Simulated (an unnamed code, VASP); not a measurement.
# H5C2O (liquid dimethoxyethane at 320 K) in two plane-wave programs

Wanted: the spread between two codes on one cell, functional and k mesh. The cell is taken from a series of runs on this material, whose earlier steps may have relaxed, scaled, displaced or heated it; both programs get it as it stands.

Calculated with the unnamed code; plane waves, with VASP 6.6.1 beside it; PBE with D4.

## 1. Starting point

The cell holds 112 atoms: 28 C, 14 O and 70 H. Its edges and angles: a = 10.639 Å, b = 10.639 Å, c = 10.639 Å, α = 90.0°, β = 90.0°, γ = 90.0°. As first built, before any earlier steps moved the atoms or strained the cell (in the runner's words): 7 dimethoxyethane placed at random, at 0.87 g/cm^3; overlaps pushed apart, then 10 ps at 470 K with MMFF94 bonds, angles, torsions, charges and radii (Halgren, J. Comput. Chem. 17, 490 (1996)) in harmonic and 12-6 forms. Snapshot after 20 ps at 320 K and fixed volume.

## 2. VASP: single point, PBE with D4

With cell and atoms fixed, the geometry can't cause a difference; cores, projectors, grids and the points listed under the comparison can.

Lines of VASP's logs that name or quote its potential files are left out.

File INCAR:

```
SYSTEM = H5C2O
PREC = Accurate
ENCUT = 600
EDIFF = 1E-06
NELM = 120
ISMEAR = 0
SIGMA = 0.01
LREAL = Auto
ALGO = Normal
GGA = PE
IVDW = 13
NBANDS = 224
LORBIT = 11
LWAVE = .FALSE.
LCHARG = .FALSE.
ISIF = 2
LASPH = .TRUE.
GGA_COMPAT = .FALSE.
EFERMI = MIDGAP
NCORE = 4
```

File POSCAR:

```
H5C2O
1.0
   10.6386400000      0.0000000000      0.0000000000
    0.0000000000     10.6386400000      0.0000000000
    0.0000000000      0.0000000000     10.6386400000
C O H
28 14 70
Direct
    0.5386600000      0.5763100000      0.9070400000
    0.6780300000      0.5395500000      0.7310200000
    0.8043500000      0.5465600000      0.8004200000
    0.8679100000      0.3540000000      0.7134600000
    0.6681100000      0.6372200000      0.2020800000
    0.8046800000      0.7705800000      0.1155600000
    0.8053000000      0.8936500000      0.0480000000
    0.9142100000      0.0664700000      0.9545000000
    0.5816900000      0.1611700000      0.8042400000
    0.4535100000      0.2311800000      0.9816600000
    0.4375600000      0.1058800000      0.0465600000
    0.2268000000      0.0441300000      0.0337900000
    0.7479900000      0.9139500000      0.6328500000
    0.9232400000      0.9020100000      0.4840200000
    0.9690100000      0.7724300000      0.5328400000
    0.1170300000      0.6145900000      0.5254300000
    0.1113500000      0.3152300000      0.2574900000
    0.9106800000      0.3262200000      0.3362000000
    0.7735800000      0.2805800000      0.3043800000
    0.5684700000      0.2881400000      0.3898700000
    0.0901700000      0.5337100000      0.9538600000
    0.1993200000      0.6204800000      0.1217400000
    0.2876500000      0.7306400000      0.1581400000
    0.4202400000      0.8244600000      0.3038700000
    0.3945600000      0.8346000000      0.7722000000
    0.2450200000      0.9407100000      0.6377300000
    0.1916500000      0.0716700000      0.6321300000
    0.2539000000      0.2817000000      0.6000600000
    0.5805500000      0.6183300000      0.7866000000
    0.8933000000      0.4828600000      0.7245700000
[... 76 atom lines left out ...]
    0.3202600000      0.9245900000      0.5637700000
    0.1553500000      0.0949300000      0.7242200000
    0.1083400000      0.0886700000      0.5651700000
    0.2307900000      0.3003800000      0.6927600000
    0.3368200000      0.3419800000      0.5686200000
    0.1765600000      0.3066400000      0.5395900000
```

File KPOINTS:

```
Automatic mesh
0
Gamma
1 1 1
0 0 0
```

Potentials, in the order of the species: C, O and H (PBE family, release 64).

Command:

```bash
$ mpirun -np 16 vasp_gam
```

Numbers of over 12 decimals in the logs are rounded to 6 here.

What it wrote:

```text
[banner, memory and clock lines left out]
running   16 mpi-ranks, on    1 nodes
[...]
LDA part: xc-table for (Slater+PW92), standard interpolation
 POSCAR, INCAR and KPOINTS ok, starting setup
[...]
entering main loop
       N       E                     dE             d eps       ncg     rms          rms(c)
DAV:   1     0.192974878737E+04    0.19297E+04   -0.14349E+05   456   0.121E+03
DAV:   2    -0.398348253872E+03   -0.23281E+04   -0.21762E+04   560   0.267E+02
DAV:   3    -0.637599995600E+03   -0.23925E+03   -0.23686E+03   568   0.872E+01
DAV:   4    -0.643172286567E+03   -0.55723E+01   -0.55485E+01   576   0.147E+01
[...]
DAV:  17    -0.593902704934E+03    0.39574E-05   -0.23263E-05   584   0.131E-02    0.552E-03
DAV:  18    -0.593902702844E+03    0.20895E-05   -0.37510E-06   512   0.559E-03    0.263E-03
DAV:  19    -0.593902702323E+03    0.52160E-06   -0.92162E-07   408   0.329E-03
   1 F= -.59797599E+03 E0= -.59797599E+03  d E =0.000000E+00
```

OUTCAR, selected parts (step 2):

```text
  FREE ENERGIE OF THE ION-ELECTRON SYSTEM (eV)
  ---------------------------------------------------
  free  energy   TOTEN  =      -597.9759868446 eV

  energy  without entropy=     -597.9759868446  energy(sigma->0) =     -597.97598684
```

The run ends at a pressure of 0.07 GPa, with forces up to 3.4 eV/Å.

## 3. The unnamed code: single point, PBE with D4

The unnamed code runs on its default PAW (the set named soft_2) files.

The same cell, functional and mesh now go to the unnamed code, which takes its cutoff from its data sets.

File input.yaml:

```yaml
crystal:
  lattice:
    - [10.63864, 0.0, 0.0]
    - [0.0, 10.63864, 0.0]
    - [0.0, 0.0, 10.63864]
  atoms:
    - { symbol: C, position: [0.53866, 0.57631, 0.90704] }
    - { symbol: O, position: [0.58055, 0.61833, 0.7866] }
    - { symbol: C, position: [0.67803, 0.53955, 0.73102] }
    - { symbol: C, position: [0.80435, 0.54656, 0.80042] }
    - { symbol: O, position: [0.8933, 0.48286, 0.72457] }
    - { symbol: C, position: [0.86791, 0.354, 0.71346] }
    - { symbol: H, position: [0.4872, 0.48725, 0.89156] }
    - { symbol: H, position: [0.46464, 0.64141, 0.93816] }
    - { symbol: H, position: [0.61666, 0.56898, 0.9753] }
    - { symbol: H, position: [0.69062, 0.56731, 0.63065] }
    - { symbol: H, position: [0.63193, 0.44757, 0.73124] }
    - { symbol: H, position: [0.80467, 0.52328, 0.90377] }
    - { symbol: H, position: [0.84527, 0.64016, 0.81457] }
    - { symbol: H, position: [0.82556, 0.32189, 0.79805] }
    - { symbol: H, position: [0.81251, 0.33202, 0.63063] }
    - { symbol: H, position: [0.95765, 0.30716, 0.70709] }
    - { symbol: C, position: [0.66811, 0.63722, 0.20208] }
    - { symbol: O, position: [0.67871, 0.75842, 0.15553] }
    - { symbol: C, position: [0.80468, 0.77058, 0.11556] }
    - { symbol: C, position: [0.8053, 0.89365, 0.048] }
    - { symbol: O, position: [0.92912, 0.94774, 0.01798] }
    - { symbol: C, position: [0.91421, 0.06647, 0.9545] }
    - { symbol: H, position: [0.73352, 0.5678, 0.16831] }
    - { symbol: H, position: [0.57426, 0.59076, 0.18691] }
    - { symbol: H, position: [0.67204, 0.64524, 0.3018] }
    - { symbol: H, position: [0.8389, 0.69046, 0.04636] }
    - { symbol: H, position: [0.8599, 0.78596, 0.19968] }
    - { symbol: H, position: [0.75751, 0.96163, 0.11089] }
    - { symbol: H, position: [0.75076, 0.88929, 0.96033] }
    - { symbol: H, position: [0.00645, 0.08893, 0.9107] }
[... 76 atom lines left out ...]
    - { symbol: H, position: [0.32026, 0.92459, 0.56377] }
    - { symbol: H, position: [0.15535, 0.09493, 0.72422] }
    - { symbol: H, position: [0.10834, 0.08867, 0.56517] }
    - { symbol: H, position: [0.23079, 0.30038, 0.69276] }
    - { symbol: H, position: [0.33682, 0.34198, 0.56862] }
    - { symbol: H, position: [0.17656, 0.30664, 0.53959] }
kpoints:
  mp_grid: { grid: [1, 1, 1] }
hamiltonian:
  xc: pbe
  dispersion: d4
scf:
  occupations: { method: fixed }
output:
  forces: true
  stress: true
  populations: true
  dos:
    method: { smearing: { sigma: 0.08 } }
    de: 0.1
    projected: { site_lists: { C: [C], H: [H], O: [O] } }
  eigenvalues: true
  write_density: true
  write_potential: true
  volumetric_format: npy
```

Command:

```bash
$ dft run input.yaml --threads 4 --pin off --max-ram 8192MiB --backend cpu --events-out ev --progress --plain --runs-dir out
```

What it wrote:

```text
Engine: dft, aarch64-unknown-linux-gnu
Pseudopotentials: kind: paw
Pseudopotential: C, paw, valence charge 4, recommended cutoff 420 eV (normal), C.paw
Pseudopotential: O, paw, valence charge 6, recommended cutoff 420 eV (normal), O.paw
Pseudopotential: H, paw, valence charge 1, recommended cutoff 420 eV (normal), H.paw
Functional definition: PBE
  parameter kappa = 0.804
  parameter beta = 0.066725
  exchange = pbe_x(kappa = kappa, mu = beta*pi^2/3)
  correlation = pbe_c(beta = beta)
Crystal: 112 atoms, lattice volume = 1204.088 Å³
Basis set: ecut = 420 eV, 23583 PW (Γ), exchange–correlation on 144×144×144 points (8 copies of the dense FFT grid, shifted against one another)
Bands: 245, of which v1, the nominal top of the filled ones, is band 133 counted from 1 (132 counted from 0)
Symmetry: 1 space group operations
Space group: P1 (ITA 1), of the structure as read, at distance tolerance 1.1e-4 Å
k-points: 1
Non-local potential: C, projectors of the file, l = 0: 2, l = 1: 2, l = 2: 1
Non-local potential: O, projectors of the file, l = 0: 2, l = 1: 2, l = 2: 1
Non-local potential: H, projectors of the file, l = 0: 2, l = 1: 1
PAW form: soft (Blöchl's): semilocal exchange-correlation on the pseudo side does not see the compensation charge
PAW one-centre angular grid: C, 110 points (default); XC on 64 Gauss nodes
PAW one-centre angular grid: O, 110 points (default); XC on 64 Gauss nodes
PAW one-centre angular grid: H, 110 points (default); XC on 64 Gauss nodes
Initial density: superposition of atomic densities (neutral atoms: chi_scale 0, normalization atom), corrected by the library's trained network
Initial wavefunctions: pseudopotential atomic-orbital guess
Functional: x = pbe(κ = 0.804, μ = 0.219515), c = pbe(β = 0.066725)
SCF iter   1: F=—  HF=-16080.033482 eV  |F-HF|=—  |Δ(HF+E_count)|=         —  Δρ=5.44e-3  dr2=3.75e-1  ethr=1.77e-3  ⟨swp⟩=5.0  Hψ=843  notcnv=0  defer=110
preconditioner: auto → Resta (q_TF=auto, 2.121 Å⁻¹)  ε∞=2.3  [insulator: Δε(μ)=4.555 eV  Ē_g=14.474 eV  n_scr=178 (ndim 8)  ℏωp=16.5 eV  f_vac=0.275  ε∞_Penn≈2.3]
SCF iter   2: F=—  HF=-16079.988282 eV  |F-HF|=—  |Δ(HF+E_count)|=   4.52e-2  Δρ=2.91e-3  dr2=7.41e-2  ethr=1.41e-4  ⟨swp⟩=3.0  Hψ=417  notcnv=0  defer=110
SCF iter   3: F=—  HF=-16079.997728 eV  |F-HF|=—  |Δ(HF+E_count)|=   9.45e-3  Δρ=1.15e-3  dr2=1.99e-2  ethr=2.78e-5  ⟨swp⟩=3.0  Hψ=272  notcnv=0  defer=110
SCF iter   4: F=—  HF=-16080.002320 eV  |F-HF|=—  |Δ(HF+E_count)|=   4.59e-3  Δρ=2.97e-4  dr2=1.60e-3  ethr=7.50e-6  ⟨swp⟩=3.0  Hψ=231  notcnv=0  defer=110
SCF iter   5: F=—  HF=-16080.002630 eV  |F-HF|=—  |Δ(HF+E_count)|=   3.10e-4  Δρ=1.33e-4  dr2=2.39e-4  ethr=6.00e-7  ⟨swp⟩=2.0  Hψ=265  notcnv=0  defer=110
SCF iter   6: F=—  HF=-16080.002593 eV  |F-HF|=—  |Δ(HF+E_count)|=   3.71e-5  Δρ=6.76e-5  dr2=4.53e-5  ethr=8.98e-8  ⟨swp⟩=2.0  Hψ=274  notcnv=0  defer=110
SCF iter   7: F=—  HF=-16080.003465 eV  |F-HF|=—  |Δ(HF+E_count)|=   8.73e-4  Δρ=2.12e-5  dr2=4.59e-6  ethr=1.70e-8  ⟨swp⟩=2.0  Hψ=378  notcnv=0  defer=109
SCF iter   8: F=—  HF=-16080.003465 eV  |F-HF|=—  |Δ(HF+E_count)|=   8.16e-8  Δρ=4.87e-6  dr2=3.09e-7  ethr=1.73e-9  ⟨swp⟩=2.0  Hψ=272  notcnv=0  defer=109
SCF iter   9: F=-16080.003465 eV  HF=-16080.003465 eV  |F-HF|=1.98e-8  |Δ(HF+E_count)|=   7.03e-8  Δρ=2.20e-6  dr2=5.51e-8  ethr=3.76e-11  ⟨swp⟩=20.0  Hψ=2160  notcnv=0
SCF 1 converged in 9 iterations: F = -16080.003465 eV  dr2 = 5.51e-8
  greatest PAW one-centre occupation: 0.864 electrons in one spin orbital (limit 2), on the O atom at site 17 (counted from 0), in its partial waves of l = 0
[...]
atom  46  H     -0.38736027    -0.55392377    -0.13935120
  atom  47  H     -0.07284903    -0.39521498    -0.49370793
  atom  48  H      0.81603177     0.21080233    -1.87649427
  atom  49  C      0.08873807    -1.51093138     0.17231183
  atom  50  O      0.76086923     0.89880370    -1.03167635
  atom  51  C      0.32078192    -0.56243780     1.52804907
  atom  52  C     -0.01809160    -0.76955254    -1.48440747
  atom  53  O     -2.30231390     0.32145555     0.56433830
  atom  54  C     -0.22892704     0.95063667     0.91500283
  atom  55  H     -0.15133547     0.95428862    -0.01323123
  atom  56  H     -0.31858341    -0.40600359    -0.48384454
  atom  57  H      0.56655873     0.10638684     0.23348225
  atom  58  H     -0.42614997     0.21051816     0.26524074
  atom  59  H     -0.30694022    -0.30825461    -0.24208308
  atom  60  H      0.86751576     0.77119177    -0.24693801
  atom  61  H     -0.17273336     0.51037358     0.91555213
  atom  62  H      2.47497578    -0.81510836    -0.80226251
  atom  63  H     -0.46535236    -0.36501039    -1.09748775
  atom  64  H     -0.74166081    -0.17118457     0.55719134
  atom  65  C     -0.54652213     1.31141491    -1.22797215
  atom  66  O      1.94353638    -0.28749944     0.12868420
  atom  67  C     -1.36643831    -2.44414141    -0.61337516
  atom  68  C      1.00808749     0.47495412     1.51219385
  atom  69  O      0.32104578    -0.17032028     1.31802680
[...]
atom 105  H      0.28695263     0.19824200     0.34115205
  atom 106  H     -0.10196097     0.15258758    -0.72094431
  atom 107  H     -1.15789330    -0.01926111     0.19618401
  atom 108  H     -0.01475865     0.34116049     0.77424172
  atom 109  H      0.80488890    -0.69958541     0.64691325
  atom 110  H     -0.54456927     0.73065377     2.31718000
  atom 111  H     -0.83578447    -0.77852727     0.49334153
  atom 112  H     -0.74746828    -0.10524420    -0.52333144
  max |Σ_I F_I| component: 1.06e-4 eV/Å
--- Stress (GPa, compression-positive) ---
       -0.952770      -0.821447       0.648050
       -0.821446       1.676044      -0.516097
        0.648050      -0.516096      -0.758881
  P = ⅓ Tr σ = -0.0119 GPa (-0.119 kbar)
--- Band table (eV) ---
  k-point 0: bands = [... 129 lower, -1.4070, -1.3406, -1.2979, -1.2170, 3.2361, 3.6088, 3.7847, 3.8218, ... 108 higher]
--- Löwdin populations: 112 sites ---
  site symbol       q [e]
     0      C      4.2069
     1      O      6.3595
     2      C      4.0677
     3      C      4.0734
     4      O      6.3330
     5      C      4.2469
     6      H      0.8307
     7      H      0.8039
     8      H      0.8407
     9      H      0.8012
    10      H      0.8201
    11      H      0.8540
    12      H      0.8066
    13      H      0.8130
    14      H      0.8085
    15      H      0.7988
    16      C      4.2468
    17      O      6.3252
    18      C      4.0219
    19      C      4.0460
    20      O      6.3630
    21      C      4.2039
    22      H      0.8255
    23      H      0.8096
[...]
104      H      0.8289
   105      H      0.8205
   106      H      0.8364
   107      H      0.8254
   108      H      0.8556
   109      H      0.8020
   110      H      0.8118
   111      H      0.8240
  spilling = 0.014112 (of n_electrons = 266.000000)
```

Wall time 11 s (4 threads of Arm Neoverse V2, shared host); peak memory 1.2 GiB.

Reading the cycles: dr2 is the Hartree energy of the density residual (eV), the measure of convergence; HF is the Harris–Foulkes estimate of the energy, which meets the free energy F at convergence.

## 4. Differences

Known differences besides the potentials themselves: fixed occupations in the unnamed code, narrow Gaussian smearing in VASP; the cutoff is 420 eV in the unnamed code and 600 eV in VASP (PREC = Accurate, projectors in real space). Total energies have different zeros and are not compared.

Both answers:

```tsv
quantity	unnamed code	VASP	difference
pressure (GPa)	-0.01	0.07	-0.08
gap on the k mesh (eV)	4.453	4.448	+0.005
```

Forces on 9 of the 112 atoms, those with the largest forces and the largest differences (eV/Å; atoms numbered as in POSCAR):

```tsv
atom	unnamed code x, y, z	VASP x, y, z
C5	-2.378, -1.467, 0.821	-2.414, -1.612, 0.884
C12	-2.679, -0.085, 1.337	-2.824, -0.163, 1.250
C18	-1.366, -2.444, -0.613	-1.465, -2.450, -0.489
C21	-1.225, 0.019, 1.006	-1.310, -0.118, 0.929
C28	2.390, -0.651, -2.017	2.378, -0.541, -2.010
O31	0.050, -0.484, -1.454	-0.063, -0.366, -1.466
O34	2.994, 1.037, 1.011	3.033, 1.101, 1.141
O39	1.629, 1.130, 2.534	1.676, 1.279, 2.527
H80	2.475, -0.815, -0.802	2.481, -0.816, -0.806
```

The forces differ by 46 meV/Å r.m.s., which is 5.4 % of the r.m.s. force of 0.861 eV/Å (both taken over all components). A gap on the mesh is an upper bound, since the band edges may lie between its points.

## 5. Results

| Quantity | Value |
| --- | --- |
| r.m.s. force difference (single point, PBE with D4) | 5.4 % of the r.m.s. force |

The r.m.s. force difference is 5.4 % of the r.m.s. force (single point, PBE with D4), beyond the 3 % picked in this series as the mark of a large difference. What causes the difference of the single point, PBE with D4 pair stays open here. Such differences can come from data sets, numerical settings and the points named under the comparisons, not from the functional's error against experiment.

[Lines on the potential files, build, host, timing and source positions are cut from VASP's logs without a mark.]

[Logs are printed without paths, hosts, clocks, repeated set-up lines and the standing remarks that a program may print on its own settings, such as how far it seeks lower states.]

[Hosts, paths, dates, database ids (printed as entryN), source tags and the programs' standing remarks are cut or masked in the printed files.]

[VASP runs that did not converge can be left out without a line of their own.]

[The MMFF94 radii named for the starting cell were scaled by 0.96; in molecules described by MMFF94, hydrogen bound to N, O or S took a small fixed 12-6 site in their place.]
